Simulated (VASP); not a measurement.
# CaAu5 (F-43m) in VASP: further runs

Runs on CaAu5. Level: PBEsol. Tasks: relaxation of cell and atoms.

Everything below comes from runs of VASP 6.6.1. Logs are shortened: lines on timing, memory, paths and dates and some standing lists are left out, and cuts for length are marked.

### Step 1. The cell of the first run

It takes space group F-43m (No. 216, cubic). Conventional cell: a = 7.511 Å, b = 7.511 Å, c = 7.511 Å, α = 90.00°, β = 90.00°, γ = 90.00°. Ca (site symmetry -43m) has 16 Au at 3.11 to 3.25 Å within 4.1 Å. Au (site symmetry -43m) has 12 Au at 3.11 Å and 4 Ca at 3.25 Å within 4.1 Å. Au (site symmetry 3m) has 9 Au at 2.65 to 3.11 Å and 3 Ca at 3.11 Å within 3.5 Å.

### Step 2. Relaxation of cell and atoms, PBEsol, target pressure 12 GPa, at which the enthalpy is minimised

Input file INCAR:

```
PREC = Accurate
ENCUT = 500
EDIFF = 1E-7
ISMEAR = 0
SIGMA = 0.1
LREAL = False
LASPH = True
NELM = 120
ALGO = Normal
ISIF = 3
LWAVE = False
LCHARG = False
GGA = PS
IBRION = 2
NSW = 70
EDIFFG = -0.008
PSTRESS = 120.0
GGA_COMPAT = False
NELMIN = 4
```

Input file KPOINTS:

```
Automatic mesh
0
Gamma
  8 8 8
```

Input file POSCAR:

```
CaAu5
1.0
    0.0000000000      3.7553037382      3.7553037382
    3.7553037382      0.0000000000      3.7553037382
    3.7553037382      3.7553037382      0.0000000000
Ca Au
1 5
Direct
    0.0000000000      0.0000000000      0.0000000000
    0.7500000000      0.7500000000      0.7500000000
    0.3752986951      0.8741039146      0.3752986951
    0.3752986951      0.3752986951      0.8741039146
    0.3752986951      0.3752986951      0.3752986951
    0.8741039146      0.3752986951      0.3752986951
```

Potentials or basis: VASP PAW PBE potentials, release 64 (Ca_sv, Au).

Command:

```bash
$ cat potpaw_PBE.64/Ca_sv/POTCAR potpaw_PBE.64/Au/POTCAR > POTCAR
$ mpirun -np 1 vasp_std > vasp.out
```

OUTCAR:

```text
PREC = Accurate
   ENCUT = 500
   EDIFF = 1E-7
   ISMEAR = 0
   LREAL = False
   LASPH = True
   NELM = 120
   ISIF = 3
   GGA = PS
   IBRION = 2
   NSW = 70
   EDIFFG = -0.008
   PSTRESS = 120.0
   NELMIN = 4

 ion  position               nearest neighbor table
   1  0.000  0.000  0.000-   3 3.11   4 3.11   6 3.11   5 3.11   5 3.11   5 3.11   4 3.11   3 3.11
                             6 3.11   3 3.11   4 3.11   6 3.11   2 3.25   2 3.25   2 3.25   2 3.25
   2  0.750  0.750  0.750-   4 3.11   4 3.11   3 3.11   6 3.11   3 3.11   6 3.11   5 3.11   5 3.11
                             5 3.11   3 3.11   4 3.11   6 3.11   1 3.25   1 3.25   1 3.25   1 3.25
   3  0.375  0.874  0.375-   4 2.65   5 2.65   6 2.65   4 2.66   5 2.66   6 2.66   2 3.11   2 3.11
                             2 3.11   1 3.11   1 3.11   1 3.11
   4  0.375  0.375  0.874-   3 2.65   5 2.65   6 2.65   5 2.66   3 2.66   6 2.66   2 3.11   2 3.11
                             2 3.11   1 3.11   1 3.11   1 3.11
   5  0.375  0.375  0.375-   3 2.65   4 2.65   6 2.65   4 2.66   3 2.66   6 2.66   2 3.11   2 3.11
                             2 3.11   1 3.11   1 3.11   1 3.11
   6  0.874  0.375  0.375-   3 2.65   4 2.65   5 2.65   5 2.66   4 2.66   3 2.66   2 3.11   2 3.11
                             2 3.11   1 3.11   1 3.11   1 3.11

  LATTYP: Found a face centered cubic cell.
 ALAT       =     7.5106074764

  Lattice vectors:

 A1 = (   0.0000000000,   3.7553037382,   3.7553037382)
 A2 = (   3.7553037382,   0.0000000000,   3.7553037382)
 A3 = (   3.7553037382,   3.7553037382,   0.0000000000)

Analysis of symmetry for initial positions (statically):
=====================================================================
 Subroutine PRICEL returns:
 Original cell was already a primitive cell.

 Routine SETGRP: Setting up the symmetry group for a
 face centered cubic supercell.

 Subroutine GETGRP returns: Found 24 space group operations
 (whereof 24 operations were pure point group operations)
 out of a pool of 48 trial point group operations.

The static configuration has the point symmetry T_d .

Analysis of symmetry for dynamics (positions and initial velocities):
=====================================================================
 Subroutine PRICEL returns:
 Original cell was already a primitive cell.

 Routine SETGRP: Setting up the symmetry group for a
 face centered cubic supercell.

 Subroutine GETGRP returns: Found 24 space group operations
 (whereof 24 operations were pure point group operations)
 out of a pool of 48 trial point group operations.

The dynamic configuration has the point symmetry T_d .

 Subroutine INISYM returns: Found 24 space group operations
 (whereof 24 operations are pure point group operations),
 and found     1 'primitive' translations

----------------------------------------------------------------------------------------

                                     Primitive cell

  volume of cell :     105.9169

  direct lattice vectors                    reciprocal lattice vectors
     0.000000000  3.755303738  3.755303738    -0.133145022  0.133145022  0.133145022
     3.755303738  0.000000000  3.755303738     0.133145022 -0.133145022  0.133145022
     3.755303738  3.755303738  0.000000000     0.133145022  0.133145022 -0.133145022

  length of vectors
     5.310801477  5.310801477  5.310801477     0.230613943  0.230613943  0.230613943

  position of ions in fractional coordinates (direct lattice)
     0.000000000  0.000000000  0.000000000
     0.750000000  0.750000000  0.750000000
     0.375298695  0.874103915  0.375298695
     0.375298695  0.375298695  0.874103915
     0.375298695  0.375298695  0.375298695
     0.874103915  0.375298695  0.375298695

  ion indices of the primitive-cell ions
   primitive index   ion index
                 1           1
                 2           2
                 3           3
                 4           4
                 5           5
                 6           6

----------------------------------------------------------------------------------------

 KPOINTS: Automatic mesh

Automatic generation of k-mesh.
 Grid dimensions read from file:
 generate k-points for:    8    8    8

 Generating k-lattice:

  Cartesian coordinates                     Fractional coordinates (reciprocal lattice)
    -0.016643128  0.016643128  0.016643128     0.125000000  0.000000000  0.000000000
     0.016643128 -0.016643128  0.016643128     0.000000000  0.125000000  0.000000000
     0.016643128  0.016643128 -0.016643128     0.000000000  0.000000000  0.125000000

  Length of vectors
     0.028826743  0.028826743  0.028826743

  Shift w.r.t. Gamma in fractional coordinates (k-lattice)
     0.000000000  0.000000000  0.000000000

 Subroutine IBZKPT returns following result:
 ===========================================

 Found     29 irreducible k-points:

 Following reciprocal coordinates:
            Coordinates               Weight
  0.000000  0.000000  0.000000      1.000000
  0.125000  0.000000  0.000000      8.000000
  0.250000  0.000000  0.000000      8.000000
  0.375000  0.000000  0.000000      8.000000
  0.500000  0.000000  0.000000      4.000000
  0.125000  0.125000  0.000000      6.000000
[... 16 lines left out ...]
  0.500000  0.250000  0.125000     48.000000
 -0.375000  0.250000  0.125000     24.000000
 [... further k-points ...]
   k-points           NKPTS =     29   k-points in BZ     NKDIM =     29   number of bands    NBANDS=     39
   number of dos      NEDOS =    301   number of ions     NIONS =      6
   total plane-waves  NPLWV =  64000
   dimension x,y,z NGX =    40 NGY =   40 NGZ =   40
   dimension x,y,z NGXF=    80 NGYF=   80 NGZF=   80
   ions per type =               1   5
   NGX,Y,Z   is equivalent  to a cutoff of  12.52, 12.52, 12.52 a.u.
   NGXF,Y,Z  is equivalent  to a cutoff of  25.04, 25.04, 25.04 a.u.
 SYSTEM =  unknown system
   PREC   = accura    normal or accurate (medium, high low for compatibility)
   ISTART =      0    job   : 0-new  1-cont  2-samecut
   ICHARG =      2    charge: 1-file 2-atom 10-const
   ISPIN  =      1    spin polarized calculation?
   LNONCOLLINEAR =      F non collinear calculations
   LSORBIT =      F    spin-orbit coupling
   LASPH  =      T    aspherical Exc in radial PAW
   ENCUT  =  500.0 eV  36.75 Ry    6.06 a.u.   9.68  9.68  9.68*2*pi/ulx,y,z
   NELM   =    120;   NELMIN=  4; NELMDL= -5     # of ELM steps
   EDIFF  = 0.1E-06   stopping-criterion for ELM
   LREAL  =      F    real-space projection
   EDIFFG = -.8E-02   stopping-criterion for IOM
   NSW    =     70    number of steps for IOM
   IBRION =      2    ionic relax: 0-MD 1-quasi-New 2-CG
   NFREE  =      1    steps in history (QN), initial steepest desc. (CG)
   ISIF   =      3    stress and relaxation
   ISYM   =      2    0-nonsym 1-usesym 2-fastsym
   POTIM  = 0.5000    time-step for ionic-motion
   TEBEG  =    0.0;   TEEND  =   0.0 temperature during run
   PSTRESS=  120.0 pullay stress
   NELECT =      65.0000    total number of electrons
   NUPDOWN=      -1.0000    fix difference up-down
   EMIN   =  10.00;   EMAX   =-10.00  energy-range for DOS
   EFERMI =   0.00;   METHOD = LEGACY
   ISMEAR =     0;   SIGMA  =   0.10  broadening in eV -4-tet -1-fermi 0-gaus
   EFERMI_NEDOS =   21; number of points for ismear=-14 and -15
   IALGO  =     38    algorithm
   IMIX   =      4    mixing-type and parameters
     AMIX     =   0.40;   BMIX     =  1.00
     AMIX_MAG =   1.60;   BMIX_MAG =  1.00
  volume/ion in A,a.u.               =      17.65       119.13
  Fermi-wavevector in a.u.,A,eV,Ry     =   1.391204  2.628995 26.333384  1.935449
  Thomas-Fermi vector in A             =   2.515066
   LORBIT       =      0    0 simple, 1 ext, 2 COOP (PROOUT), +10 PAW based schemes
   GGA     = PS    functional components
   LHFCALC =     F    Hartree Fock is set to
   AEXX    =    0.0000 exact exchange contribution
   IVDW    =     0    specifies the selected vdW correction
   LEPSILON=     F    determine dielectric tensor
   LRPA    =     F    only Hartree local field effects (RPA)
 conjugate gradient relaxation of ions
 non-spin polarized calculation
 Gauss-broadening in eV      SIGMA  =   0.10
  energy-cutoff  :      500.00
  volume of cell :      105.92
 maximum number of plane-waves:      2733
   NGX = 19   NGY = 19   NGZ = 19

--------------------------------------- Ionic step        1  -------------------------------------------

 number of electron      65.0000005 magnetization

 Free energy of the ion-electron system (eV)
  ---------------------------------------------------
  ext. energy  EPLUGINS =         0.00000000
  ---------------------------------------------------
  free energy    TOTEN  =       -23.84842529 eV

  energy without entropy =      -23.83855497  energy(sigma->0) =      -23.84349013

------------------------ aborting loop because EDIFF is reached ----------------------------------------

  FORCE on cell =-STRESS in cart. coord.  units (eV):
  Direction    XX          YY          ZZ          XY          YZ          ZX
  --------------------------------------------------------------------------------------
  -------------------------------------------------------------------------------------
  Total        8.2680958      8.2680958      8.2680958      0.0000000     -0.0000000     -0.0000000
  in kB      125.0693456    125.0693456    125.0693456      0.0000000     -0.0000000     -0.0000000
  external PRESSURE =       5.0693456 kB  Pullay stress =     120.0000000 kB

 VOLUME and BASIS-vectors are now :
 -----------------------------------------------------------------------------
  energy-cutoff  :      500.00
  volume of cell :      105.92
      direct lattice vectors                 reciprocal lattice vectors
     0.000000000  3.755303738  3.755303738    -0.133145022  0.133145022  0.133145022
     3.755303738  0.000000000  3.755303738     0.133145022 -0.133145022  0.133145022
     3.755303738  3.755303738  0.000000000     0.133145022  0.133145022 -0.133145022
[... 54 lines left out ...]
  FREE ENERGIE OF THE ION-ELECTRON SYSTEM (eV)
  ---------------------------------------------------
  free  energy   TOTEN  =       -23.9113912950 eV

  energy  without entropy=      -23.9017400359  energy(sigma->0) =      -23.90656567

  enthalpy is  TOTEN    =       -15.9141199269 eV   P V=        7.9972713681

--------------------------------------- Ionic step        3  -------------------------------------------

 number of electron      65.0000006 magnetization

 Free energy of the ion-electron system (eV)
  ---------------------------------------------------
  ext. energy  EPLUGINS =         0.00000000
  ---------------------------------------------------
  free energy    TOTEN  =       -23.87045175 eV

  energy without entropy =      -23.86065793  energy(sigma->0) =      -23.86555484

 E-fermi :   8.9310     XC(G=0): -12.3370

 val. band max:        8.9083697257   @ k =   0.5000   0.2500   0.0000
 cond. band min:       8.9928894405   @ k =   0.1250   0.1250   0.0000
 fundamental gap:      0.0845197148
 Fermi energy:         8.9309528170

 k-point     1 :       0.0000    0.0000    0.0000
  band No.  band energies     occupation
      1     -31.7333      2.00000
      2     -12.8922      2.00000
      3     -12.8922      2.00000
      4     -12.8922      2.00000
      5      -1.5685      2.00000
      6       0.7369      2.00000
[... 997 lines left out ...]
     38      12.4584      0.00000
     39      12.5930      0.00000

 [... further k-points ...]

------------------------ aborting loop because EDIFF is reached ----------------------------------------

  FORCE on cell =-STRESS in cart. coord.  units (eV):
  Direction    XX          YY          ZZ          XY          YZ          ZX
  --------------------------------------------------------------------------------------
  -------------------------------------------------------------------------------------
  Total        7.9546951      7.9546951      7.9546951      0.0000000      0.0000000      0.0000000
  in kB      120.0024448    120.0024448    120.0024448      0.0000000      0.0000000      0.0000000
  external PRESSURE =       0.0024448 kB  Pullay stress =     120.0000000 kB

 VOLUME and BASIS-vectors are now :
 -----------------------------------------------------------------------------
  energy-cutoff  :      500.00
  volume of cell :      106.20
      direct lattice vectors                 reciprocal lattice vectors
     0.000000000  3.758703002  3.758703002    -0.133024610  0.133024610  0.133024610
     3.758703002 -0.000000000  3.758703002     0.133024610 -0.133024610  0.133024610
     3.758703002  3.758703002 -0.000000000     0.133024610  0.133024610 -0.133024610

 POSITION                                       TOTAL-FORCE (eV/Angst)
 -----------------------------------------------------------------------------------
      0.00000      0.00000      0.00000        -0.000000     -0.000000     -0.000000
      5.63805      5.63805      5.63805        -0.000000     -0.000000     -0.000000
      4.69630      2.82110      4.69630         0.000676     -0.000676      0.000676
      4.69630      4.69630      2.82110         0.000676      0.000676     -0.000676
      2.82110      2.82110      2.82110        -0.000676     -0.000676     -0.000676
      2.82110      4.69630      4.69630        -0.000676      0.000676      0.000676
 -----------------------------------------------------------------------------------
    total drift:                                0.000000      0.000000      0.000000

  FREE ENERGIE OF THE ION-ELECTRON SYSTEM (eV)
  ---------------------------------------------------
  free  energy   TOTEN  =       -23.8704517494 eV

  energy  without entropy=      -23.8606579342  energy(sigma->0) =      -23.86555484

  enthalpy is  TOTEN    =       -15.9159186761 eV   P V=        7.9545330733

 reached required accuracy - stopping structural energy minimisation
```

It took 7 min on 1 thread of Intel Xeon Platinum 8259CL at 2.50GHz (Skylake/Cascade Lake), shared host; peak memory 0.3 GiB.

Results:

| Property | Result |
| --- | --- |
| Free energy | -23.8705 eV |
| Relaxed volume | 17.70 Å³/atom |
| Relaxed cell | a = 5.316 Å, b = 5.316 Å, c = 5.316 Å, α = 60.00°, β = 60.00°, γ = 60.00° |
| Space group after relaxing (to 0.1 Å) | F-43m (No. 216) |
| Energy change on relaxing (the run minimises the enthalpy) | -3.7 meV/atom |
| Ionic steps | 3 |
| Pressure after relaxing | 12.0 GPa |
| Band gap on the k mesh | zero (an odd number of electrons rules out a gap without spin polarisation) |

Step by step:
```tsv
step	energy change (eV)	largest force (eV/Å)	pressure (GPa)	volume (Å³)
1	0.0000	0.0181	12.51	105.92
2	-0.0630	0.0311	11.02	106.78
3	-0.0220	0.0012	12.00	106.20
```

Final structure:
```
Ca Au
1.0
     0.00000    3.75870    3.75870
     3.75870    0.00000    3.75870
     3.75870    3.75870    0.00000
Ca Au
1 5
Direct
  0.00000 0.00000 0.00000
  0.75000 0.75000 0.75000
  0.37528 0.87417 0.37528
  0.37528 0.37528 0.87417
  0.37528 0.37528 0.37528
  0.87417 0.37528 0.37528
```

Caveat: the cell is relaxed towards a set pressure, so the run minimises the enthalpy, not the energy; the PAW data sets were made with another functional, which shifts forces and pressure a little; spin-orbit coupling is left out, which moves the levels of the heavy elements.

[end of part 1 of 2]

The gap in the log of VASP goes by the Fermi energy; the results here count the filled bands.